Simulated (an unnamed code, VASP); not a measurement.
# CdCl2 in two plane-wave programs, part 3 of 3

Aim: how closely do two programs agree when they are given the same cell, functional and k mesh? The cell is taken from a series of VASP runs on this material, whose earlier steps may have relaxed, scaled or displaced it; both programs get it as it stands.

VASP 6.6.1 and the unnamed code.

So far: The starting structure; the unnamed code: zone-centre phonons, PBEsol; VASP: zone-centre phonons, PBEsol.

## (4) Differences

Known differences besides the potentials themselves: the data sets hold 34 valence electrons in the unnamed code (default PAW (the set named soft_2) files) and 26 in VASP; the cutoff is 420 eV in the unnamed code and 400 eV in VASP; the unnamed code makes its cores anew for this functional, VASP keeps those of its PBE data sets; VASP leaves aspherical gradient terms in its spheres out (LASPH is not set), the unnamed code keeps them. Total energies have different zeros and are not compared.

The two programs side by side:

```
                                     quantity  unnamed  VASP  difference
                                        ε∞ xx    3.23   3.21     +0.58 %
                                        ε∞ yy    3.23   3.21     +0.58 %
                                        ε∞ zz    2.88   2.87     +0.26 %
Born charge of Cd1 (mean of the diagonal) (e)    2.10   2.10        0.00
Born charge of Cl2 (mean of the diagonal) (e)   -1.05  -1.05        0.00
                   optical mode 1 to 2 (cm⁻¹)    53.1   50.0        +3.1
                        optical mode 3 (cm⁻¹)   206.2  208.4     -1.02 %
                        optical mode 4 (cm⁻¹)   212.8  216.6     -1.71 %
                   optical mode 5 to 6 (cm⁻¹)   234.4  239.8     -2.26 %
```

Modes are paired by rising frequency and degeneracy, not by their patterns, so a pair may still set unlike modes beside each other.

## (5) Further runs

Further runs change the set-up of one program: the unnamed code's method, potentials or start, or VASP's data sets, cutoff or form of LDA. The table gives the unnamed code less VASP for each quantity, since a change that brings one quantity closer may part another.

```
                              run  optical mode 1 to 2 (cm⁻¹)  optical mode 3 (%)  optical mode 4 (%)  optical mode 5 to 6 (%)
                         as above                         3.1                -1.0                -1.7                     -2.3
The unnamed code's all-electron LAPW method                         2.9               -0.96                -1.6                     -2.2
```

The further unnamed-code run took 14 min on 4 threads of Arm Neoverse N1, shared host.

## (6) VASP: band structure, HSE06

The same path points are solved in both programs, so levels can be compared one by one.

The run reads the wave functions of an earlier VASP run, which isn't shown here.

Contents of INCAR:

```
SYSTEM = CdCl2
PREC = Accurate
ENCUT = 400
EDIFF = 1E-06
NELM = 100
ISMEAR = 0
SIGMA = 0.02
LREAL = .FALSE.
ALGO = Normal
LHFCALC = .TRUE.
AEXX = 0.25
GGA = PE
HFSCREEN = 0.2
LASPH = .TRUE.
NBANDS = 19
PRECFOCK = Fast
LORBIT = 11
LWAVE = .FALSE.
LCHARG = .FALSE.
KPAR = 4
ISIF = 2
```

Contents of POSCAR:

```
CdCl2
1.0
    4.0770760000      0.0000000000      0.0000000000
    0.0000000000      4.0770760000      0.0000000000
    0.0000000000      0.0000000000      5.3465560000
Cd Cl
1 2
Direct
    0.5000000000      0.5000000000      0.5000000000
    0.0000000000      0.5000000000      0.2354569280
    0.5000000000      0.0000000000      0.7645430720
```

Contents of KPOINTS:

```
Automatic mesh
0
Gamma
4 4 4
0 0 0
```

Contents of KPOINTS_OPT:

```
Line mode
8
Line-mode
Reciprocal
  0.00000000   0.00000000   0.00000000 GAMMA
  0.00000000   0.50000000   0.00000000 X

  0.00000000   0.50000000   0.00000000 X
  0.50000000   0.50000000   0.00000000 M

  0.50000000   0.50000000   0.00000000 M
  0.00000000   0.00000000   0.00000000 GAMMA

  0.00000000   0.00000000   0.00000000 GAMMA
  0.00000000   0.00000000   0.50000000 Z

  0.00000000   0.00000000   0.50000000 Z
  0.00000000   0.50000000   0.50000000 R

  0.00000000   0.50000000   0.50000000 R
  0.50000000   0.50000000   0.50000000 A

  0.50000000   0.50000000   0.50000000 A
  0.00000000   0.00000000   0.50000000 Z

  0.00000000   0.50000000   0.00000000 X
  0.00000000   0.50000000   0.50000000 R

  0.50000000   0.50000000   0.00000000 M
  0.50000000   0.50000000   0.50000000 A
```

The projector-augmented-wave data sets are Cd and Cl (PBE family, release 64).

Started as:

```bash
$ mpirun -np 4 vasp_std
```

Numbers of over 12 decimals in the logs are rounded to 6 here.

Log:

```text
[banner, memory and clock lines left out]
running    4 mpi-ranks, on    1 nodes
[...]
LDA part: xc-table for (Slater+PW92), standard interpolation
 found WAVECAR, reading the header
 POSCAR, INCAR and KPOINTS ok, starting setup
[...]
reading WAVECAR
 the WAVECAR file was read successfully
 initial charge from wavefunction
 entering main loop
       N       E                     dE             d eps       ncg     rms          rms(c)
DAV:   1    -0.964421335858E+01   -0.96442E+01   -0.46914E-01   687   0.567E+00    0.159E+00
DAV:   2    -0.964839838758E+01   -0.41850E-02   -0.37362E-02   797   0.211E+00    0.918E-01
DAV:   3    -0.964686132224E+01    0.15371E-02   -0.34945E-03   870   0.580E-01    0.559E-01
DAV:   4    -0.964659467829E+01    0.26664E-03   -0.61600E-04   750   0.198E-01    0.343E-01
DAV:   5    -0.964653489810E+01    0.59780E-04   -0.88246E-05   763   0.727E-02    0.206E-01
DAV:   6    -0.964651420370E+01    0.20694E-04   -0.15739E-05   791   0.323E-02    0.122E-01
[...]
DAV:   8    -0.964650578836E+01    0.17985E-05   -0.20716E-06   656   0.111E-02    0.427E-02
DAV:   9    -0.964650549296E+01    0.29540E-06   -0.86283E-07   584   0.734E-03
   1 F= -.96465055E+01 E0= -.96465055E+01  d E =-.133964E-30
 Start KPOINTS_OPT (optional k-point list driver)
k-point batch [1-18\72]
       N       E                     dE             ncg
DAV:   1    -0.138826720527E+03   -0.97353E+04      684
DAV:   2    -0.345311645553E+04   -0.33143E+04      775
DAV:   3    -0.373426546849E+04   -0.28115E+03      787
DAV:   4    -0.374010882460E+04   -0.58434E+01      824
DAV:   5    -0.374017429992E+04   -0.65475E-01      812
DAV:   6    -0.374017542740E+04   -0.11275E-02      860
DAV:   7    -0.374017545028E+04   -0.22883E-04      870
DAV:   8    -0.374017545079E+04   -0.50650E-06      643
[...]
k-point batch [55-72\72]
       N       E                     dE             ncg
DAV:   1    -0.198663618845E+03   -0.11980E+05      692
DAV:   2    -0.348571285095E+04   -0.32870E+04      770
DAV:   3    -0.375163270812E+04   -0.26592E+03      786
DAV:   4    -0.375701580014E+04   -0.53831E+01      868
DAV:   5    -0.375707470319E+04   -0.58903E-01      871
DAV:   6    -0.375707562042E+04   -0.91723E-03      875
DAV:   7    -0.375707564042E+04   -0.19995E-04      880
DAV:   8    -0.375707564089E+04   -0.46770E-06      669
```

Parts of OUTCAR (step 6):

```text
  Total        0.3364507      0.3364507      0.4012597      0.0000000      0.0000000      0.0000000
  in kB        6.0654114      6.0654114      7.2337643      0.0000000      0.0000000      0.0000000
  external PRESSURE =       6.4548623 kB  Pullay stress =       0.0000000 kB

 POSITION                                       TOTAL-FORCE (eV/Angst)
 -----------------------------------------------------------------------------------
      2.03854      2.03854      2.67328        -0.000000     -0.000000      0.000000
      0.00000      2.03854      1.25888         0.000000      0.000000     -0.074532
      2.03854      0.00000      4.08767         0.000000     -0.000000      0.074532
 -----------------------------------------------------------------------------------
    total drift:                                0.000002      0.000001      0.000020

  FREE ENERGIE OF THE ION-ELECTRON SYSTEM (eV)
  ---------------------------------------------------
  free  energy   TOTEN  =        -9.6465054930 eV

  energy  without entropy=       -9.6465054930  energy(sigma->0) =       -9.64650549

[... 1 part as in an earlier step ...]

[... 2 further parts left out ...]
[key lines of the parts left out:]
E-fermi :  -2.2709
```

The k-mesh is coarse for exact exchange; levels may shift by about 0.1 eV on a finer one.

## (7) the unnamed code: band structure, HSE06

The same cell, functional, mesh and smearing now go to the unnamed code, which takes its cutoff from its data sets.

The cell is taken from a series of VASP runs on this material, whose earlier steps may have relaxed, scaled or displaced it; both programs get it as it stands.

Contents of input.yaml:

```yaml
crystal:
  lattice:
    - [4.077076, 0.0, 0.0]
    - [0.0, 4.077076, 0.0]
    - [0.0, 0.0, 5.346556]
  atoms:
    - { symbol: Cd, position: [0.5, 0.5, 0.5] }
    - { symbol: Cl, position: [0.0, 0.5, 0.235456928] }
    - { symbol: Cl, position: [0.5, 0.0, 0.764543072] }
hamiltonian:
  xc: { exchange: pbe, correlation: pbe, exx: { coeff: 0.25, omega: 0.2 } }
  pseudopotentials: { kind: paw }
kpoints:
  mp_grid: { grid: [4, 4, 4] }
  band_path:
    path:
      - [0.0, 0.0, 0.0]
      - [0.0, 0.42857, 0.0]
      - [0.28571, 0.5, 0.0]
      - [0.28571, 0.28571, 0.0]
      - [0.0, 0.0, 0.07143]
      - [0.0, 0.0, 0.5]
      - [0.0, 0.42857, 0.5]
      - [0.35714, 0.5, 0.5]
      - [0.28571, 0.28571, 0.5]
      - [0.0, 0.5, 0.14286]
      - [0.5, 0.5, 0.0]
      - [0.5, 0.5, 0.5]
    npoints: 1
scf:
  occupations: { method: gaussian, width: 0.02 }
  n_extra_bands: 7
output:
  forces: true
  stress: true
  eigenvalues: true
  write_density: true
  write_potential: true
  elf: true
  volumetric_format: npy
```

Started as:

```bash
$ dft run input.yaml --threads 4 --pin off --max-ram 9216MiB --backend cpu --events-out ev --progress --plain --runs-dir out
```

Log:

```text
[...]
--- Band table (eV; the first three rows and the last of 18) ---
  k-point 0: bands = [... 13 lower, -0.2457, 1.0896, 1.0976, 1.0976, 5.6210, 8.5299, 10.7888, 12.4030, ... 3 higher]
  k-point 1: bands = [... 13 lower, -0.1158, 0.7126, 0.9537, 0.9537, 6.2740, 8.6231, 11.0999, 12.4930, ... 3 higher]
  k-point 2: bands = [... 13 lower, 0.0632, 0.3279, 0.7608, 0.7608, 7.0974, 8.4813, 11.7850, 12.2906, ... 3 higher]
  k-point 17: bands = [... 13 lower, -0.3012, -0.3012, -0.0634, 0.2843, 9.0885, 10.2373, 10.2373, 12.7204, ... 3 higher]
[key lines of the parts left out:]
Free energy (F): -10421.818480 eV
Fermi energy:    3.359367 eV
P = ⅓ Tr σ = 0.7158 GPa (7.158 kbar)
```

The job ended after 2.3 min (4 threads of Arm Neoverse N1, shared host; peak memory 1.4 GiB).

## (8) Side by side

What differs besides the data sets and the points named for the pairs above, as far as they apply: exact exchange at q = 0 is treated differently, which shows on coarse meshes; VASP keeps PBE cores, the unnamed code makes them for the functional; VASP takes a coarser grid for exact exchange (PRECFOCK = Fast). Total energies have different zeros and are not compared.

The two programs side by side:

```
                                        quantity  unnamed  VASP  difference
                                  pressure (GPa)    0.72   0.65       +0.07
pressure without the unnamed code's Pulay correction (GPa)    0.65   0.65       +0.01
                   gap over the path points (eV)   4.523  4.526      -0.003
```

Forces (eV/Å; atoms numbered as in POSCAR):

```
atom       unnamed x, y, z          VASP x, y, z
 Cd1   0.000, 0.000, 0.000   0.000, 0.000, 0.000
 Cl2  0.000, 0.000, -0.024  0.000, 0.000, -0.075
 Cl3   0.000, 0.000, 0.024   0.000, 0.000, 0.075
```

Levels at points of the path, from each program's valence-band top (eV; 4 filled, then empty):

```
k (reciprocal lattice)                                  unnamed                                     VASP
     0.000 0.000 0.000     -1.34 -0.01 0.00 0.00 4.52 7.43 9.69     -1.34 -0.01 0.00 0.00 4.53 7.43 9.71
     0.000 0.429 0.000   -1.08 -0.87 -0.86 -0.26 6.55 9.06 9.43   -1.08 -0.86 -0.86 -0.26 6.56 9.06 9.44
     0.286 0.500 0.000   -1.39 -1.14 -1.07 -0.49 7.25 8.21 8.60   -1.40 -1.15 -1.07 -0.50 7.25 8.22 8.60
     0.286 0.286 0.000   -1.50 -1.01 -0.72 -0.43 6.71 8.86 8.88   -1.50 -1.01 -0.72 -0.43 6.71 8.87 8.89
     0.000 0.000 0.071   -1.33 -0.05 -0.01 -0.01 4.59 7.45 9.72   -1.33 -0.05 -0.01 -0.01 4.59 7.45 9.74
     0.000 0.000 0.500  -1.03 -0.77 -0.34 -0.34 6.00 7.38 10.69  -1.03 -0.77 -0.34 -0.34 6.01 7.38 10.72
     0.000 0.429 0.500  -0.79 -0.36 -0.29 -0.28 5.97 8.96 10.08  -0.79 -0.37 -0.29 -0.29 5.97 8.97 10.09
     0.357 0.500 0.500   -1.69 -1.10 -0.94 -0.65 7.70 9.25 9.27   -1.70 -1.10 -0.95 -0.65 7.70 9.26 9.28
     0.286 0.286 0.500   -1.35 -1.13 -0.45 -0.32 7.06 9.42 9.81   -1.36 -1.13 -0.46 -0.32 7.06 9.44 9.83
     0.000 0.500 0.143   -0.85 -0.82 -0.82 -0.28 6.52 9.02 9.65   -0.85 -0.82 -0.81 -0.29 6.53 9.02 9.67
```

The forces differ by 24 meV/Å r.m.s., where the r.m.s. force is 0.011 eV/Å in the unnamed code and 0.035 eV/Å in VASP: the cell lies near the minimum of the unnamed code, so a percentage would say little (all taken over all components). Among the levels compared at these points, filled levels agree within 7 meV and empty ones within 35 meV. The unnamed code's pressure holds a Pulay correction of 0.06 GPa; VASP's holds none.

## (9) Further runs

Further runs change the set-up of one program: the unnamed code's method, potentials or start, or VASP's data sets, cutoff or form of LDA. The table gives the unnamed code less VASP for each quantity, since a change that brings one quantity closer may part another.

```
                                        run  r.m.s. force difference (meV/Å)  pressure (GPa)  gap over the path points (eV)  pressure without the unnamed code's Pulay correction (GPa)
                                   as above                               24           0.070                        -0.0026                                            0.0071
                       cores kept as stored                               25           0.055                        -0.0016                                           -0.0079
   unnamed's larger PAW set (cutoff 900 eV)                               22           0.096                        -0.0043
norm-conserving potentials (cutoff 1071 eV)                               12            0.22                          0.039
```

Wall times of the further runs, in the table's order: the unnamed code 99 s, the unnamed code 7.1 min and the unnamed code 5.7 min, on 4 threads of Arm Neoverse N1, shared host.

## (10) Results

| Quantity | Value |
| --- | --- |
| r.m.s. difference of the optical zone-centre modes, each program's sorted by frequency (zone-centre phonons, PBEsol) | 4.0 cm⁻¹ |
| difference in optical mode 5 to 6 (zone-centre phonons, PBEsol) | -2.3 % |
| r.m.s. force difference (band structure, HSE06) | 24 meV/Å |

In words: The r.m.s. force difference is 24 meV/Å (band structure, HSE06), beyond the 12 meV/Å picked in this series as the mark of a large difference. Among the rows given in per cent, the largest difference of the zone-centre phonons, PBEsol pair is in optical mode 5 to 6, -2.3 %. For zone-centre phonons, PBEsol, no further run moves any of the tabulated differences by more than a quarter of its size. Band structure, HSE06, cores kept as stored: the difference in gap over the path points goes from -0.0026 to -0.0016 eV; the difference in pressure without the unnamed code's Pulay correction goes from 0.0071 to -0.0079 GPa. Band structure, HSE06, the unnamed code's larger PAW set (cutoff 900 eV): the difference in pressure goes from 0.070 to 0.096 GPa; the difference in gap over the path points goes from -0.0026 to -0.0043 eV. Band structure, HSE06, norm-conserving potentials (cutoff 1071 eV): r.m.s. force difference goes from 24 to 12 meV/Å; the difference in pressure goes from 0.070 to 0.22 GPa; the difference in gap over the path points goes from -0.0026 to 0.039 eV. Such differences can come from data sets, numerical settings and the points named under the comparisons, not from the functional's error against experiment.

[Lines on the potential files, build, host, timing and source positions are cut from VASP's logs without a mark.]

[Logs are printed without paths, hosts, clocks, repeated set-up lines and the standing remarks that a program may print on its own settings, such as how far it seeks lower states.]

[Hosts, paths, dates, database ids (printed as entryN), source tags and the programs' standing remarks are cut or masked in the printed files.]
